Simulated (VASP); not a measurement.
# HgPt (P4/mmm) in VASP: notebook, part 2 of 2

VASP 6.6.1.

**4. Single point, PBEsol (18.19 Å³/atom)**

This run uses another cell than the first one, of 18.19 Å³/atom.

Input file INCAR:

```
SYSTEM = HgPt
  ALGO = Normal
  EDIFF = 1E-6
  ENCUT = 570
  GGA = PS
  GGA_COMPAT = .False.
  ISIF = 2
  ISMEAR = 0
  LASPH = .True.
  LCHARG = .False.
  LREAL = .False.
  LWAVE = .False.
  NBANDS = 26
  NELM = 120
  PREC = Accurate
  SIGMA = 0.1
```

Input file KPOINTS:

```
k-points
0
Gamma
  14 14 12
  0 0 0
```

Input file POSCAR:

```
HgPt
1.0
    3.0354943942      0.0000000000      0.0000000000
    0.0000000000      3.0354943942      0.0000000000
    0.0000000000      0.0000000000      3.9477390189
Hg Pt
1 1
Direct
    0.0000000000      0.0000000000      0.0000000000
    0.5000000000      0.5000000000      0.5000000000
```

Potentials or basis: VASP PAW PBE potentials, release 64 (Hg_sv_GW, Pt_sv_GW).

The run is started by

```sh
$ cat potpaw_PBE.64/Hg_sv_GW/POTCAR potpaw_PBE.64/Pt_sv_GW/POTCAR > POTCAR
$ mpirun -np 1 vasp_std > vasp.out
```

OUTCAR:

```text
SYSTEM = HgPt
   EDIFF = 1E-6
   ENCUT = 570
   GGA = PS
   ISIF = 2
   ISMEAR = 0
   LASPH = .True.
   LREAL = .False.
   NELM = 120
   PREC = Accurate

 ion  position               nearest neighbor table
   1  0.000  0.000  0.000-   2 2.92   2 2.92   2 2.92   2 2.92   2 2.92   2 2.92   2 2.92   2 2.92

   2  0.500  0.500  0.500-   1 2.92   1 2.92   1 2.92   1 2.92   1 2.92   1 2.92   1 2.92   1 2.92

  LATTYP: Found a simple tetragonal cell.
 ALAT       =     3.0354943942
 C/A-ratio  =     1.3005258802

  Lattice vectors:

 A1 = (   3.0354943942,   0.0000000000,   0.0000000000)
 A2 = (   0.0000000000,   3.0354943942,   0.0000000000)
 A3 = (   0.0000000000,   0.0000000000,   3.9477390189)

Analysis of symmetry for initial positions (statically):
=====================================================================
 Subroutine PRICEL returns:
 Original cell was already a primitive cell.

 Routine SETGRP: Setting up the symmetry group for a
 simple tetragonal supercell.

 Subroutine GETGRP returns: Found 16 space group operations
 (whereof 16 operations were pure point group operations)
 out of a pool of 16 trial point group operations.

The static configuration has the point symmetry D_4h.

Analysis of symmetry for dynamics (positions and initial velocities):
=====================================================================
 Subroutine PRICEL returns:
 Original cell was already a primitive cell.

 Routine SETGRP: Setting up the symmetry group for a
 simple tetragonal supercell.

 Subroutine GETGRP returns: Found 16 space group operations
 (whereof 16 operations were pure point group operations)
 out of a pool of 16 trial point group operations.

The dynamic configuration has the point symmetry D_4h.

 Subroutine INISYM returns: Found 16 space group operations
 (whereof 16 operations are pure point group operations),
 and found     1 'primitive' translations

----------------------------------------------------------------------------------------

                                     Primitive cell

  volume of cell :      36.3754

  direct lattice vectors                    reciprocal lattice vectors
     3.035494394  0.000000000  0.000000000     0.329435627  0.000000000  0.000000000
     0.000000000  3.035494394  0.000000000     0.000000000  0.329435627  0.000000000
     0.000000000  0.000000000  3.947739019     0.000000000  0.000000000  0.253309551

  length of vectors
     3.035494394  3.035494394  3.947739019     0.329435627  0.329435627  0.253309551

  position of ions in fractional coordinates (direct lattice)
     0.000000000  0.000000000  0.000000000
     0.500000000  0.500000000  0.500000000

  ion indices of the primitive-cell ions
   primitive index   ion index
                 1           1
                 2           2

----------------------------------------------------------------------------------------

 KPOINTS: k-points

Automatic generation of k-mesh.
 Grid dimensions read from file:
 generate k-points for:   14   14   12

 Generating k-lattice:

  Cartesian coordinates                     Fractional coordinates (reciprocal lattice)
     0.023531116  0.000000000  0.000000000     0.071428571  0.000000000  0.000000000
     0.000000000  0.023531116  0.000000000     0.000000000  0.071428571  0.000000000
     0.000000000  0.000000000  0.021109129     0.000000000  0.000000000  0.083333333

  Length of vectors
     0.023531116  0.023531116  0.021109129

  Shift w.r.t. Gamma in fractional coordinates (k-lattice)
     0.000000000  0.000000000  0.000000000

 Subroutine IBZKPT returns following result:
 ===========================================

 Found    252 irreducible k-points:

 Following reciprocal coordinates:
            Coordinates               Weight
  0.000000  0.000000  0.000000      1.000000
  0.071429  0.000000  0.000000      4.000000
  0.142857  0.000000  0.000000      4.000000
  0.214286  0.000000  0.000000      4.000000
  0.285714  0.000000  0.000000      4.000000
  0.357143  0.000000  0.000000      4.000000
[... 16 lines left out ...]
  0.285714  0.214286  0.000000      8.000000
  0.357143  0.214286  0.000000      8.000000
 [... further k-points ...]
   k-points           NKPTS =    252   k-points in BZ     NKDIM =    252   number of bands    NBANDS=     26
   number of dos      NEDOS =    301   number of ions     NIONS =      2
   total plane-waves  NPLWV =  18432
   dimension x,y,z NGX =    24 NGY =   24 NGZ =   32
   dimension x,y,z NGXF=    48 NGYF=   48 NGZF=   64
   ions per type =               1   1
   NGX,Y,Z   is equivalent  to a cutoff of  13.14, 13.14, 13.48 a.u.
   NGXF,Y,Z  is equivalent  to a cutoff of  26.29, 26.29, 26.95 a.u.
 SYSTEM =  HgPt
   PREC   = accura    normal or accurate (medium, high low for compatibility)
   ISTART =      0    job   : 0-new  1-cont  2-samecut
   ICHARG =      2    charge: 1-file 2-atom 10-const
   ISPIN  =      1    spin polarized calculation?
   LNONCOLLINEAR =      F non collinear calculations
   LSORBIT =      F    spin-orbit coupling
   LASPH  =      T    aspherical Exc in radial PAW
   ENCUT  =  570.0 eV  41.89 Ry    6.47 a.u.   5.91  5.91  7.68*2*pi/ulx,y,z
   NELM   =    120;   NELMIN=  2; NELMDL= -5     # of ELM steps
   EDIFF  = 0.1E-05   stopping-criterion for ELM
   LREAL  =      F    real-space projection
   EDIFFG = 0.1E-04   stopping-criterion for IOM
   NSW    =      0    number of steps for IOM
   IBRION =     -1    ionic relax: 0-MD 1-quasi-New 2-CG
   NFREE  =      0    steps in history (QN), initial steepest desc. (CG)
   ISIF   =      2    stress and relaxation
   ISYM   =      2    0-nonsym 1-usesym 2-fastsym
   POTIM  = 0.5000    time-step for ionic-motion
   TEBEG  =    0.0;   TEEND  =   0.0 temperature during run
   PSTRESS=    0.0 pullay stress
   NELECT =      38.0000    total number of electrons
   NUPDOWN=      -1.0000    fix difference up-down
   EMIN   =  10.00;   EMAX   =-10.00  energy-range for DOS
   EFERMI =   0.00;   METHOD = LEGACY
   ISMEAR =     0;   SIGMA  =   0.10  broadening in eV -4-tet -1-fermi 0-gaus
   EFERMI_NEDOS =   21; number of points for ismear=-14 and -15
   IALGO  =     38    algorithm
   IMIX   =      4    mixing-type and parameters
     AMIX     =   0.40;   BMIX     =  1.00
     AMIX_MAG =   1.60;   BMIX_MAG =  1.00
  volume/ion in A,a.u.               =      18.19       122.74
  Fermi-wavevector in a.u.,A,eV,Ry     =   1.661117  3.139056 37.542694  2.759310
  Thomas-Fermi vector in A             =   2.748236
   LORBIT       =      0    0 simple, 1 ext, 2 COOP (PROOUT), +10 PAW based schemes
   GGA     = PS    functional components
   LHFCALC =     F    Hartree Fock is set to
   AEXX    =    0.0000 exact exchange contribution
   IVDW    =     0    specifies the selected vdW correction
   LEPSILON=     F    determine dielectric tensor
   LRPA    =     F    only Hartree local field effects (RPA)
 non-spin polarized calculation
 Gauss-broadening in eV      SIGMA  =   0.10
  energy-cutoff  :      570.00
  volume of cell :       36.38
 maximum number of plane-waves:      1155
 NGX is ok and might be reduce to    24
   NGX = 11   NGY = 11   NGZ = 15

 number of electron      37.9999994 magnetization

 Free energy of the ion-electron system (eV)
  ---------------------------------------------------
  ext. energy  EPLUGINS =         0.00000000
  ---------------------------------------------------
  free energy    TOTEN  =        -7.53612894 eV

  energy without entropy =       -7.53340919  energy(sigma->0) =       -7.53476907

 E-fermi :   8.1716     XC(G=0): -13.1012

 val. band max:        8.1703825857   @ k =   0.5000   0.5000   0.2500
 cond. band min:       8.1718315213   @ k =   0.5000   0.5000   0.3333
 fundamental gap:      0.0014489356
 Fermi energy:         8.1716388843

 k-point     1 :       0.0000    0.0000    0.0000
  band No.  band energies     occupation
      1    -106.9289      2.00000
      2     -89.7105      2.00000
      3     -55.2114      2.00000
      4     -55.2114      2.00000
      5     -55.1997      2.00000
      6     -43.8519      2.00000
[... 18 lines left out ...]
     25      23.2806      0.00000
     26      25.3790      0.00000

 k-point     2 :       0.0714    0.0000    0.0000
  band No.  band energies     occupation
      1    -106.9289      2.00000
      2     -89.7097      2.00000
      3     -55.2134      2.00000
      4     -55.2112      2.00000
      5     -55.1995      2.00000
      6     -43.8514      2.00000
[... 18 lines left out ...]
     25      23.6060      0.00000
[... 608 lines left out ...]
     25      22.2143      0.00000
     26      22.3883      0.00000

 k-point    24 :       0.3571    0.2143    0.0000
  band No.  band energies     occupation
      1    -106.9277      2.00000
      2     -89.7066      2.00000
      3     -55.2439      2.00000
      4     -55.2250      2.00000
      5     -55.1954      2.00000
      6     -43.8571      2.00000
[... 18 lines left out ...]
     25      20.8596      0.00000
     26      21.2121      0.00000

 [... further k-points ...]
[... 5 lines left out ...]
  --------------------------------------------------------------------------------------
  -------------------------------------------------------------------------------------
  Total       -2.1168816     -2.1168816     -2.1362972      0.0000000      0.0000000      0.0000000
  in kB      -93.2394796    -93.2394796    -94.0946534      0.0000000      0.0000000      0.0000000
  external PRESSURE =     -93.5245375 kB  Pullay stress =       0.0000000 kB

 VOLUME and BASIS-vectors are now :
 -----------------------------------------------------------------------------
  energy-cutoff  :      570.00
  volume of cell :       36.38
      direct lattice vectors                 reciprocal lattice vectors
     3.035494394  0.000000000  0.000000000     0.329435627  0.000000000  0.000000000
     0.000000000  3.035494394  0.000000000     0.000000000  0.329435627  0.000000000
     0.000000000  0.000000000  3.947739019     0.000000000  0.000000000  0.253309551

 POSITION                                       TOTAL-FORCE (eV/Angst)
 -----------------------------------------------------------------------------------
      0.00000      0.00000      0.00000         0.000000      0.000000      0.000000
      1.51775      1.51775      1.97387         0.000000      0.000000      0.000000
 -----------------------------------------------------------------------------------
    total drift:                                0.000000      0.000000     -0.000000

  FREE ENERGIE OF THE ION-ELECTRON SYSTEM (eV)
  ---------------------------------------------------
  free  energy   TOTEN  =        -7.5361289445 eV

  energy  without entropy=       -7.5334091885  energy(sigma->0) =       -7.53476907
```

stdout:

```text
POSCAR found type information on POSCAR HgPt
 POSCAR found :  2 types and       2 ions
 scaLAPACK will be used
 -----------------------------------------------------------------------------
|                                                                             |
|                                                                             |
|     You enforced a specific xc type in the INCAR file but a different       |
|     I HOPE YOU KNOW WHAT YOU ARE DOING!                                     |
|                                                                             |
 -----------------------------------------------------------------------------

 LDA part: xc-table for (Slater+PW92), standard interpolation
 POSCAR, INCAR and KPOINTS ok, starting setup
 FFT: planning ... GRIDC
 FFT: planning ... GRID_SOFT
 FFT: planning ... GRID
 WAVECAR not read
 entering main loop
```

Run time: 2.7 min. Hardware: 1 thread of AMD EPYC 9R45 (Zen 5), shared host; peak memory 0.4 GiB.

What came out:

- Free energy: -7.5361 eV
- Pressure: -9.4 GPa
- Band gap on the k mesh: zero (bands 19 and 20 overlap by 3.70 eV)

Caveat: the cell stands under tension; the PAW data sets were made with another functional, which shifts forces and pressure a little; spin-orbit coupling is left out, which moves the levels of the heavy elements.

**5. Single point, PBEsol (biaxial strain in the a-b plane: +3.0 %)**

Input file INCAR:

```
  PREC = Accurate
  ENCUT = 570
  EDIFF = 1E-6
  ISMEAR = 0
  SIGMA = 0.1
  LREAL = False
  LASPH = True
  NELM = 120
  ALGO = Normal
  ISIF = 2
  LWAVE = False
  LCHARG = False
  GGA = PS
  NBANDS = 26
  GGA_COMPAT = False
```

Input file KPOINTS:

```
Automatic mesh
0
Gamma
  14 14 12
```

Input file POSCAR:

```
HgPt
1.0
    3.0664181365      0.0000000000      0.0000000000
    0.0000000000      3.0664181365      0.0000000000
    0.0000000000      0.0000000000      3.8021096060
Hg Pt
1 1
Direct
    0.0000000000      0.0000000000      0.0000000000
    0.5000000000      0.5000000000      0.5000000000
```

The run is started by

```sh
$ cat potpaw_PBE.64/Hg_sv_GW/POTCAR potpaw_PBE.64/Pt_sv_GW/POTCAR > POTCAR
$ mpirun -np 1 vasp_std > vasp.out
```

Run time: 2.7 min. Hardware: 1 thread of AMD EPYC 9R45 (Zen 5), shared host; peak memory 0.39 GiB.

Results (log left out):

* Free energy: -7.5569 eV
* Pressure: -7.0 GPa
* Band gap on the k mesh: zero (bands 19 and 20 overlap by 3.72 eV)

Stress tensor (GPa, compression positive):
```
-7.83  0.00  0.00
 0.00 -7.83  0.00
 0.00  0.00 -5.33
```

Levels at points of the mesh, in eV from the Fermi level:
```tsv
k point	band 15	band 16	band 17	band 18	band 19	band 20	band 21	band 22	band 23	band 24
(0.00, 0.00, 0.00)	-3.58	-2.81	-1.22	-1.22	-1.02	2.08	6.68	7.68	7.68	14.15
(0.50, 0.00, 0.00)	-3.71	-3.65	-3.60	-2.38	-1.73	0.45	8.92	9.77	10.17	10.55
(0.50, 0.50, 0.00)	-1.57	-1.50	-1.50	-0.29	-0.25	-0.25	3.51	4.47	9.45	10.03
(0.00, 0.00, 0.50)	-5.89	-4.08	-2.24	-2.24	-2.02	-1.21	12.90	12.90	13.41	13.56
(0.50, 0.00, 0.50)	-3.21	-1.63	-1.52	-1.20	-1.12	-1.08	2.45	2.70	12.69	13.01
(0.50, 0.50, 0.50)	-4.22	-4.22	-1.51	-0.28	1.21	4.32	5.72	5.72	5.95	5.95
```

Caveat: the cell differs from its parent crystal (biaxial strain in the a-b plane: +3.0 %); the cell stands under tension; the PAW data sets were made with another functional, which shifts forces and pressure a little; spin-orbit coupling is left out, which moves the levels of the heavy elements.

**6. Single point, PBEsol (16.13 Å³/atom)**

This run uses another cell than the first one, of 16.13 Å³/atom.

Input file INCAR:

```
  ALGO = Normal
  EDIFF = 1E-6
  ENCUT = 570
  GGA = PS
  GGA_COMPAT = False
  ISIF = 2
  ISMEAR = 0
  LASPH = True
  LCHARG = False
  LREAL = False
  LWAVE = False
  NBANDS = 26
  NELM = 120
  PREC = Accurate
  SIGMA = 0.1
```

Input file KPOINTS:

```
k-points
0
Gamma
  14 14 12
```

Input file POSCAR:

```
HgPt
1.0
    2.9142511955      0.0000000000      0.0000000000
    0.0000000000      2.9142511955      0.0000000000
    0.0000000000      0.0000000000      3.7981781079
Hg Pt
1 1
Direct
    0.0000000000      0.0000000000      0.0000000000
    0.5000000000      0.5000000000      0.5000000000
```

Potentials or basis: VASP PAW PBE potentials, release 64 (Hg_sv_GW, Pt_sv_GW).

The run is started by

```sh
$ cat potpaw_PBE.64/Hg_sv_GW/POTCAR potpaw_PBE.64/Pt_sv_GW/POTCAR > POTCAR
$ mpirun -np 1 vasp_std > vasp.out
```

Wall time 2 min (1 thread of Intel Xeon Platinum 8488C (Sapphire Rapids), shared host); peak memory 0.39 GiB.

Results (log left out):

* Free energy: -7.5138 eV
* Pressure: 12.4 GPa
* Band gap on the k mesh: zero (bands 19 and 20 overlap by 4.02 eV)

Levels at points of the mesh, in eV from the Fermi level:
| k point | band 17 | band 18 | band 19 | band 20 | band 21 | band 22 |
| --- | --- | --- | --- | --- | --- | --- |
| (0.00, 0.00, 0.00) | -1.21 | -1.21 | -0.93 | 1.27 | 7.02 | 8.51 |
| (0.50, 0.00, 0.00) | -3.49 | -2.60 | -1.87 | 0.92 | 8.90 | 9.86 |
| (0.50, 0.50, 0.00) | -1.49 | -0.31 | -0.31 | 0.03 | 4.47 | 5.74 |
| (0.00, 0.00, 0.50) | -2.64 | -2.40 | -2.40 | -1.12 | 13.94 | 13.94 |
| (0.50, 0.00, 0.50) | -1.64 | -1.48 | -1.21 | -1.10 | 2.90 | 3.41 |
| (0.50, 0.50, 0.50) | -1.86 | 0.04 | 1.94 | 5.36 | 6.14 | 6.14 |

Caveat: the cell stands under pressure; the PAW data sets were made with another functional, which shifts forces and pressure a little; spin-orbit coupling is left out, which moves the levels of the heavy elements.

**7. The runs side by side**

| cell | gap on the mesh (eV) | pressure (GPa) |
| --- | --- | --- |
| a = 3.007, b = 3.007, c = 3.910 Å, 2 atoms | none | -5.5 |
| a = 2.881, b = 2.881, c = 3.762 Å, 2 atoms | none | 21.1 |
| a = 3.035, b = 3.035, c = 3.948 Å, 2 atoms | none | -9.4 |
| a = 3.066, b = 3.066, c = 3.802 Å, 2 atoms | none | -7.0 |
| a = 2.914, b = 2.914, c = 3.798 Å, 2 atoms | none | 12.4 |

Alike in all rows: task single point; level PBEsol; potentials or basis VASP PAW PBE potentials, release 64 (Hg_sv_GW, Pt_sv_GW); no spin polarisation; k mesh 14 × 14 × 12; cutoff (eV) 570; smearing gaussian 0.1 eV.

Caveats: the PAW data sets were made with another functional, which shifts forces and pressure a little; spin-orbit coupling is left out, which moves the levels of the heavy elements; the cell stands under tension (at least some runs); the cell stands under pressure (at least some runs).

Absolute energies hang on the potentials; compare differences alone.

The gap in the log of VASP goes by the Fermi energy; the results here count the filled bands.